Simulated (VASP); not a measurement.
# SrMg (Pm-3m) in VASP: settings compared

Aim: see how the results for SrMg move with the level of theory and the settings. Levels: PBEsol, LDA, BLYP+D3(BJ). Tasks: relaxation of cell and atoms, single point.

Program: VASP 6.6.1. These are calculated values, not measurements. Logs are shortened: lines on timing, memory, paths and dates and some standing lists are left out, and cuts for length are marked.

**1. The cell of the first run**

It takes space group Pm-3m (No. 221, cubic). Conventional cell: a = 4.190 Å, b = 4.190 Å, c = 4.190 Å, α = 90.00°, β = 90.00°, γ = 90.00°. Sr (site symmetry m-3m) has 8 Mg at 3.63 Å and 6 Sr at 4.19 Å within 4.8 Å. Within 4.8 Å of Mg (site symmetry m-3m) lie 8 Sr at 3.63 Å and 6 Mg at 4.19 Å.

**2. Relaxation of cell and atoms, PBEsol**

Contents of INCAR:

```
SYSTEM = SrMg
ALGO = Normal
EDIFF = 1E-7
EDIFFG = -0.05
ENCUT = 600
GGA = PS
GGA_COMPAT = .False.
IBRION = 2
ISIF = 3
ISMEAR = 1
LASPH = .True.
LCHARG = .False.
LREAL = .False.
LWAVE = .False.
NELM = 120
NELMIN = 4
NSW = 80
PREC = Accurate
SIGMA = 0.1
```

Contents of KPOINTS:

```
k-points
0
Gamma
  5 5 5
  0 0 0
```

Contents of POSCAR:

```
SrMg
1.0
    4.1903200000      0.0000000000      0.0000000000
    0.0000000000      4.1903200000      0.0000000000
    0.0000000000      0.0000000000      4.1903200000
Sr Mg
1 1
Direct
    0.5000000000      0.5000000000      0.5000000000
    0.0000000000      0.0000000000      0.0000000000
```

Potentials or basis: VASP PAW PBE potentials, release 64 (Sr_sv, Mg).

Command:

```
$ cat potpaw_PBE.64/Sr_sv/POTCAR potpaw_PBE.64/Mg/POTCAR > POTCAR
$ mpirun -np 1 vasp_std > vasp.out
```

OUTCAR:

```text
SYSTEM = SrMg
   EDIFF = 1E-7
   EDIFFG = -0.05
   ENCUT = 600
   GGA = PS
   IBRION = 2
   ISIF = 3
   ISMEAR = 1
   LASPH = .True.
   LREAL = .False.
   NELM = 120
   NELMIN = 4
   NSW = 80
   PREC = Accurate

 ion  position               nearest neighbor table
   1  0.500  0.500  0.500-   2 3.63   2 3.63   2 3.63   2 3.63   2 3.63   2 3.63   2 3.63   2 3.63

   2  0.000  0.000  0.000-   1 3.63   1 3.63   1 3.63   1 3.63   1 3.63   1 3.63   1 3.63   1 3.63

  LATTYP: Found a simple cubic cell.
 ALAT       =     4.1903200000

  Lattice vectors:

 A1 = (   4.1903200000,   0.0000000000,   0.0000000000)
 A2 = (   0.0000000000,   4.1903200000,   0.0000000000)
 A3 = (   0.0000000000,   0.0000000000,   4.1903200000)

Analysis of symmetry for initial positions (statically):
=====================================================================
 Subroutine PRICEL returns:
 Original cell was already a primitive cell.

 Routine SETGRP: Setting up the symmetry group for a
 simple cubic supercell.

 Subroutine GETGRP returns: Found 48 space group operations
 (whereof 48 operations were pure point group operations)
 out of a pool of 48 trial point group operations.

The static configuration has the point symmetry O_h .

Analysis of symmetry for dynamics (positions and initial velocities):
=====================================================================
 Subroutine PRICEL returns:
 Original cell was already a primitive cell.

 Routine SETGRP: Setting up the symmetry group for a
 simple cubic supercell.

 Subroutine GETGRP returns: Found 48 space group operations
 (whereof 48 operations were pure point group operations)
 out of a pool of 48 trial point group operations.

The dynamic configuration has the point symmetry O_h .

 Subroutine INISYM returns: Found 48 space group operations
 (whereof 48 operations are pure point group operations),
 and found     1 'primitive' translations

----------------------------------------------------------------------------------------

                                     Primitive cell

  volume of cell :      73.5769

  direct lattice vectors                    reciprocal lattice vectors
     4.190320000  0.000000000  0.000000000     0.238645259  0.000000000  0.000000000
     0.000000000  4.190320000  0.000000000     0.000000000  0.238645259  0.000000000
     0.000000000  0.000000000  4.190320000     0.000000000  0.000000000  0.238645259

  length of vectors
     4.190320000  4.190320000  4.190320000     0.238645259  0.238645259  0.238645259

  position of ions in fractional coordinates (direct lattice)
     0.500000000  0.500000000  0.500000000
     0.000000000  0.000000000  0.000000000

  ion indices of the primitive-cell ions
   primitive index   ion index
                 1           1
                 2           2

----------------------------------------------------------------------------------------

 KPOINTS: k-points

Automatic generation of k-mesh.
 Grid dimensions read from file:
 generate k-points for:    5    5    5

 Generating k-lattice:

  Cartesian coordinates                     Fractional coordinates (reciprocal lattice)
     0.047729052  0.000000000  0.000000000     0.200000000  0.000000000  0.000000000
     0.000000000  0.047729052  0.000000000     0.000000000  0.200000000  0.000000000
     0.000000000  0.000000000  0.047729052     0.000000000  0.000000000  0.200000000

  Length of vectors
     0.047729052  0.047729052  0.047729052

  Shift w.r.t. Gamma in fractional coordinates (k-lattice)
     0.000000000  0.000000000  0.000000000

 Subroutine IBZKPT returns following result:
 ===========================================

 Found     10 irreducible k-points:

 Following reciprocal coordinates:
            Coordinates               Weight
  0.000000  0.000000  0.000000      1.000000
  0.200000  0.000000  0.000000      6.000000
  0.400000  0.000000  0.000000      6.000000
  0.200000  0.200000  0.000000     12.000000
  0.400000  0.200000  0.000000     24.000000
  0.400000  0.400000  0.000000     12.000000
  0.200000  0.200000  0.200000      8.000000
  0.400000  0.200000  0.200000     24.000000
  0.400000  0.400000  0.200000     24.000000
  0.400000  0.400000  0.400000      8.000000
   k-points           NKPTS =     10   k-points in BZ     NKDIM =     10   number of bands    NBANDS=     10
   number of dos      NEDOS =    301   number of ions     NIONS =      2
   total plane-waves  NPLWV =  46656
   dimension x,y,z NGX =    36 NGY =   36 NGZ =   36
   dimension x,y,z NGXF=    72 NGYF=   72 NGZF=   72
   ions per type =               1   1
   NGX,Y,Z   is equivalent  to a cutoff of  14.28, 14.28, 14.28 a.u.
   NGXF,Y,Z  is equivalent  to a cutoff of  28.57, 28.57, 28.57 a.u.
 SYSTEM =  SrMg
   PREC   = accura    normal or accurate (medium, high low for compatibility)
   ISTART =      0    job   : 0-new  1-cont  2-samecut
   ICHARG =      2    charge: 1-file 2-atom 10-const
   ISPIN  =      1    spin polarized calculation?
   LNONCOLLINEAR =      F non collinear calculations
   LSORBIT =      F    spin-orbit coupling
   LASPH  =      T    aspherical Exc in radial PAW
   ENCUT  =  600.0 eV  44.10 Ry    6.64 a.u.   8.37  8.37  8.37*2*pi/ulx,y,z
   NELM   =    120;   NELMIN=  4; NELMDL= -5     # of ELM steps
   EDIFF  = 0.1E-06   stopping-criterion for ELM
   LREAL  =      F    real-space projection
   EDIFFG = -.5E-01   stopping-criterion for IOM
   NSW    =     80    number of steps for IOM
   IBRION =      2    ionic relax: 0-MD 1-quasi-New 2-CG
   NFREE  =      1    steps in history (QN), initial steepest desc. (CG)
   ISIF   =      3    stress and relaxation
   ISYM   =      2    0-nonsym 1-usesym 2-fastsym
   POTIM  = 0.5000    time-step for ionic-motion
   TEBEG  =    0.0;   TEEND  =   0.0 temperature during run
   PSTRESS=    0.0 pullay stress
   NELECT =      12.0000    total number of electrons
   NUPDOWN=      -1.0000    fix difference up-down
   EMIN   =  10.00;   EMAX   =-10.00  energy-range for DOS
   EFERMI =   0.00;   METHOD = LEGACY
   ISMEAR =     1;   SIGMA  =   0.10  broadening in eV -4-tet -1-fermi 0-gaus
   EFERMI_NEDOS =   21; number of points for ismear=-14 and -15
   IALGO  =     38    algorithm
   IMIX   =      4    mixing-type and parameters
     AMIX     =   0.40;   BMIX     =  1.00
     AMIX_MAG =   1.60;   BMIX_MAG =  1.00
  volume/ion in A,a.u.               =      36.79       248.26
  Fermi-wavevector in a.u.,A,eV,Ry     =   0.894447  1.690260 10.885149  0.800036
  Thomas-Fermi vector in A             =   2.016653
   LORBIT       =      0    0 simple, 1 ext, 2 COOP (PROOUT), +10 PAW based schemes
   GGA     = PS    functional components
   LHFCALC =     F    Hartree Fock is set to
   AEXX    =    0.0000 exact exchange contribution
   IVDW    =     0    specifies the selected vdW correction
   LEPSILON=     F    determine dielectric tensor
   LRPA    =     F    only Hartree local field effects (RPA)
 conjugate gradient relaxation of ions
 non-spin polarized calculation
 Methfessel and Paxton  Order N= 1 SIGMA  =   0.10
  energy-cutoff  :      600.00
  volume of cell :       73.58
 maximum number of plane-waves:      2517
 NGX is ok and might be reduce to    36
   NGX = 17   NGY = 17   NGZ = 17

--------------------------------------- Ionic step        1  -------------------------------------------

 number of electron      12.0000000 magnetization

 Free energy of the ion-electron system (eV)
  ---------------------------------------------------
  ext. energy  EPLUGINS =         0.00000000
  ---------------------------------------------------
  free energy    TOTEN  =        -3.70446966 eV

  energy without entropy =       -3.70197643  energy(sigma->0) =       -3.70363858

------------------------ aborting loop because EDIFF is reached ----------------------------------------

  FORCE on cell =-STRESS in cart. coord.  units (eV):
  Direction    XX          YY          ZZ          XY          YZ          ZX
  --------------------------------------------------------------------------------------
  -------------------------------------------------------------------------------------
  Total       -0.4765211     -0.4765211     -0.4765211     -0.0000000     -0.0000000      0.0000000
  in kB      -10.3765070    -10.3765070    -10.3765070     -0.0000000     -0.0000000      0.0000000
  external PRESSURE =     -10.3765070 kB  Pullay stress =       0.0000000 kB

 VOLUME and BASIS-vectors are now :
 -----------------------------------------------------------------------------
  energy-cutoff  :      600.00
  volume of cell :       73.58
      direct lattice vectors                 reciprocal lattice vectors
     4.190320000  0.000000000  0.000000000     0.238645259  0.000000000  0.000000000
     0.000000000  4.190320000  0.000000000     0.000000000  0.238645259  0.000000000
     0.000000000  0.000000000  4.190320000     0.000000000  0.000000000  0.238645259
[... 37 lines left out ...]
 POSITION                                       TOTAL-FORCE (eV/Angst)
 -----------------------------------------------------------------------------------
      2.07108      2.07108      2.07108        -0.000000     -0.000000      0.000000
      0.00000      0.00000      0.00000         0.000000      0.000000      0.000000
 -----------------------------------------------------------------------------------
    total drift:                                0.000000      0.000000      0.000000

  FREE ENERGIE OF THE ION-ELECTRON SYSTEM (eV)
  ---------------------------------------------------
  free  energy   TOTEN  =        -3.7156300505 eV

  energy  without entropy=       -3.7136883798  energy(sigma->0) =       -3.71498283

--------------------------------------- Ionic step        3  -------------------------------------------

 number of electron      12.0000000 magnetization

 Free energy of the ion-electron system (eV)
  ---------------------------------------------------
  ext. energy  EPLUGINS =         0.00000000
  ---------------------------------------------------
  free energy    TOTEN  =        -3.71702270 eV

  energy without entropy =       -3.71511378  energy(sigma->0) =       -3.71638639

 E-fermi :   1.9057     XC(G=0):  -8.1603

 val. band max:        1.8658322886   @ k =   0.4000   0.4000   0.2000
 cond. band min:       2.0313232697   @ k =   0.4000   0.4000   0.0000
 fundamental gap:      0.1654909811
 Fermi energy:         1.9056581162

 k-point     1 :       0.0000    0.0000    0.0000
  band No.  band energies     occupation
      1     -33.8216      2.00000
      2     -15.7955      2.00000
      3     -15.7955      2.00000
      4     -15.7955      2.00000
      5      -2.9059      2.00000
      6       2.7897     -0.00000
      7       2.7897     -0.00000
      8       5.8123      0.00000
      9       5.8123      0.00000
     10       5.8123      0.00000

 k-point     2 :       0.2000    0.0000    0.0000
  band No.  band energies     occupation
      1     -33.8187      2.00000
      2     -15.8556      2.00000
      3     -15.7901      2.00000
      4     -15.7901      2.00000
      5      -2.4835      2.00000
      6       2.1720     -0.00108
      7       3.0296     -0.00000
      8       4.9828      0.00000
      9       4.9828      0.00000
     10       5.6181      0.00000
[... 124 lines left out ...]
 POSITION                                       TOTAL-FORCE (eV/Angst)
 -----------------------------------------------------------------------------------
      2.05990      2.05990      2.05990        -0.000000     -0.000000      0.000000
      0.00000      0.00000      0.00000         0.000000      0.000000      0.000000
 -----------------------------------------------------------------------------------
    total drift:                                0.000000      0.000000      0.000000

  FREE ENERGIE OF THE ION-ELECTRON SYSTEM (eV)
  ---------------------------------------------------
  free  energy   TOTEN  =        -3.7170226973 eV

  energy  without entropy=       -3.7151137782  energy(sigma->0) =       -3.71638639

 reached required accuracy - stopping structural energy minimisation
```

Run time: 66 s. Hardware: 1 thread of Intel Xeon 8481C, shared host; peak memory 0.21 GiB.

What came out:

```
Free energy                           : -3.7170 eV
Relaxed volume                        : 34.96 Å³/atom
Relaxed cell                          : a = 4.120 Å, b = 4.120 Å, c = 4.120 Å, α = 90.00°, β = 90.00°, γ = 90.00°
Space group after relaxing (to 0.1 Å) : Pm-3m (No. 221)
Energy gained by relaxing             : 6.3 meV/atom
Ionic steps                           : 3
Pressure after relaxing               : 0.0 GPa
Band gap on the k mesh                : zero (bands 6 and 7 overlap by 1.19 eV)
```

The path:
```csv
step,energy change (eV),largest force (eV/Å),pressure (GPa),volume (Å³)
1,0.0000,0.0000,-1.04,73.58
2,-0.0112,0.0000,-0.37,71.07
3,-0.0126,0.0000,-0.02,69.92
```

Final structure:
```cif
data_structure
_symmetry_space_group_name_H-M 'P 1'
_symmetry_Int_Tables_number 1
_cell_length_a 4.1198
_cell_length_b 4.1198
_cell_length_c 4.1198
_cell_angle_alpha 90.000
_cell_angle_beta 90.000
_cell_angle_gamma 90.000
_cell_volume 69.92
loop_
_atom_site_label
_atom_site_type_symbol
_atom_site_fract_x
_atom_site_fract_y
_atom_site_fract_z
_atom_site_occupancy
Sr1 Sr 0.50000 0.50000 0.50000 1
Mg1 Mg 0.00000 0.00000 0.00000 1
```

Caveat: the PAW data sets were made with another functional, which shifts forces and pressure a little.

**3. Relaxation of cell and atoms, LDA**

Contents of INCAR:

```
SYSTEM = SrMg
PREC = Accurate
ENCUT = 600
EDIFF = 1E-7
ISMEAR = 1
SIGMA = 0.1
LREAL = .False.
LASPH = .True.
NELM = 120
ALGO = Normal
ISIF = 3
LWAVE = .False.
LCHARG = .False.
GGA = CA
IBRION = 2
NSW = 80
EDIFFG = -0.05
GGA_COMPAT = .False.
NELMIN = 4
```

Contents of KPOINTS:

```
Automatic mesh
0
Gamma
  5 5 5
  0 0 0
```

POSCAR is that of step 2.

Potentials or basis: VASP PAW LDA potentials, release 64 (Sr_sv, Mg).

Command:

```
$ cat potpaw_LDA.64/Sr_sv/POTCAR potpaw_LDA.64/Mg/POTCAR > POTCAR
$ mpirun -np 1 vasp_std > vasp.out
```

It took 26 s on 1 thread of Intel Xeon 8481C, shared host; peak memory 0.18 GiB.

The run converged. Its results:

| Property | Result |
| --- | --- |
| Free energy | -3.9416 eV |
| Relaxed volume | 33.13 Å³/atom |
| Relaxed cell | a = 4.047 Å, b = 4.047 Å, c = 4.047 Å, α = 90.00°, β = 90.00°, γ = 90.00° |
| Space group after relaxing (to 0.1 Å) | Pm-3m (No. 221) |
| Energy gained by relaxing | 28.0 meV/atom |
| Ionic steps | 3 |
| Pressure after relaxing | -0.1 GPa |
| Band gap on the k mesh | zero (bands 6 and 7 overlap by 1.17 eV) |

The path:
```
step  energy change (eV)  largest force (eV/Å)  pressure (GPa)  volume (Å³)
   1              0.0000                0.0000           -2.20        73.58
   2             -0.0504                0.0000           -0.79        68.33
   3             -0.0560                0.0000           -0.06        66.26
```

Final structure:
```
Sr Mg
1.0
     4.04654    0.00000    0.00000
     0.00000    4.04654    0.00000
     0.00000    0.00000    4.04654
Sr Mg
1 1
Direct
  0.50000 0.50000 0.50000
  0.00000 0.00000 0.00000
```

Levels at points of the mesh, in eV from the Fermi level:
```
           k point  band 2  band 3  band 4  band 5  band 6  band 7  band 8  band 9  band 10
(0.00, 0.00, 0.00)  -17.63  -17.63  -17.63   -4.95    0.79    0.79    4.07    4.07     4.07
```

**4. Single point, BLYP+D3(BJ)**

This run uses another cell than the first one, of 33.26 Å³/atom.

Contents of INCAR:

```
PREC = Accurate ; ENCUT = 600
EDIFF = 1E-6 ; ISMEAR = 1
SIGMA = 0.1 ; LREAL = False
LASPH = True ; NELM = 120
ALGO = Normal ; ISIF = 2
LWAVE = False ; LCHARG = False
GGA = B5 ; ALDAX = 1.0
AGGAX = 1.0 ; AGGAC = 1.0
ALDAC = 0.0 ; IVDW = 12
VDW_S6 = 1.0 ; VDW_S8 = 2.6996
VDW_A1 = 0.4298 ; VDW_A2 = 4.2359
NBANDS = 13 ; GGA_COMPAT = False
```

Contents of KPOINTS:

```
Automatic mesh
0
Gamma
  5 5 5
```

Contents of POSCAR:

```
SrMg
1.0
    4.0520098343      0.0000000000      0.0000000000
    0.0000000000      4.0520098343      0.0000000000
    0.0000000000      0.0000000000      4.0520098343
Sr Mg
1 1
Direct
    0.5000000000      0.5000000000      0.5000000000
    0.0000000000      0.0000000000      0.0000000000
```

Potentials or basis: VASP PAW PBE potentials, release 64 (Sr_sv, Mg).

Command:

```
$ cat potpaw_PBE.64/Sr_sv/POTCAR potpaw_PBE.64/Mg/POTCAR > POTCAR
$ mpirun -np 1 vasp_std > vasp.out
```

Run time: 23 s. Hardware: 1 thread of Intel Xeon (Emerald Rapids), shared host; peak memory 0.18 GiB.

The run converged. Its results:

| Item | Value |
| --- | --- |
| Free energy | -3.0823 eV |
| Pressure | 0.0 GPa |
| Band gap on the k mesh | zero (bands 6 and 7 overlap by 1.27 eV) |
| Dispersion energy per atom | -0.629 eV |

Levels at points of the mesh, in eV from the Fermi level:
```tsv
k point	band 4	band 5	band 6	band 7	band 8	band 9
(0.00, 0.00, 0.00)	-17.92	-4.92	0.87	0.87	4.04	4.04
```

Caveat: the PAW data sets were made with another functional, which shifts forces and pressure a little.

[end of part 1 of 2]

The gap in the log of VASP goes by the Fermi energy; the results here count the filled bands.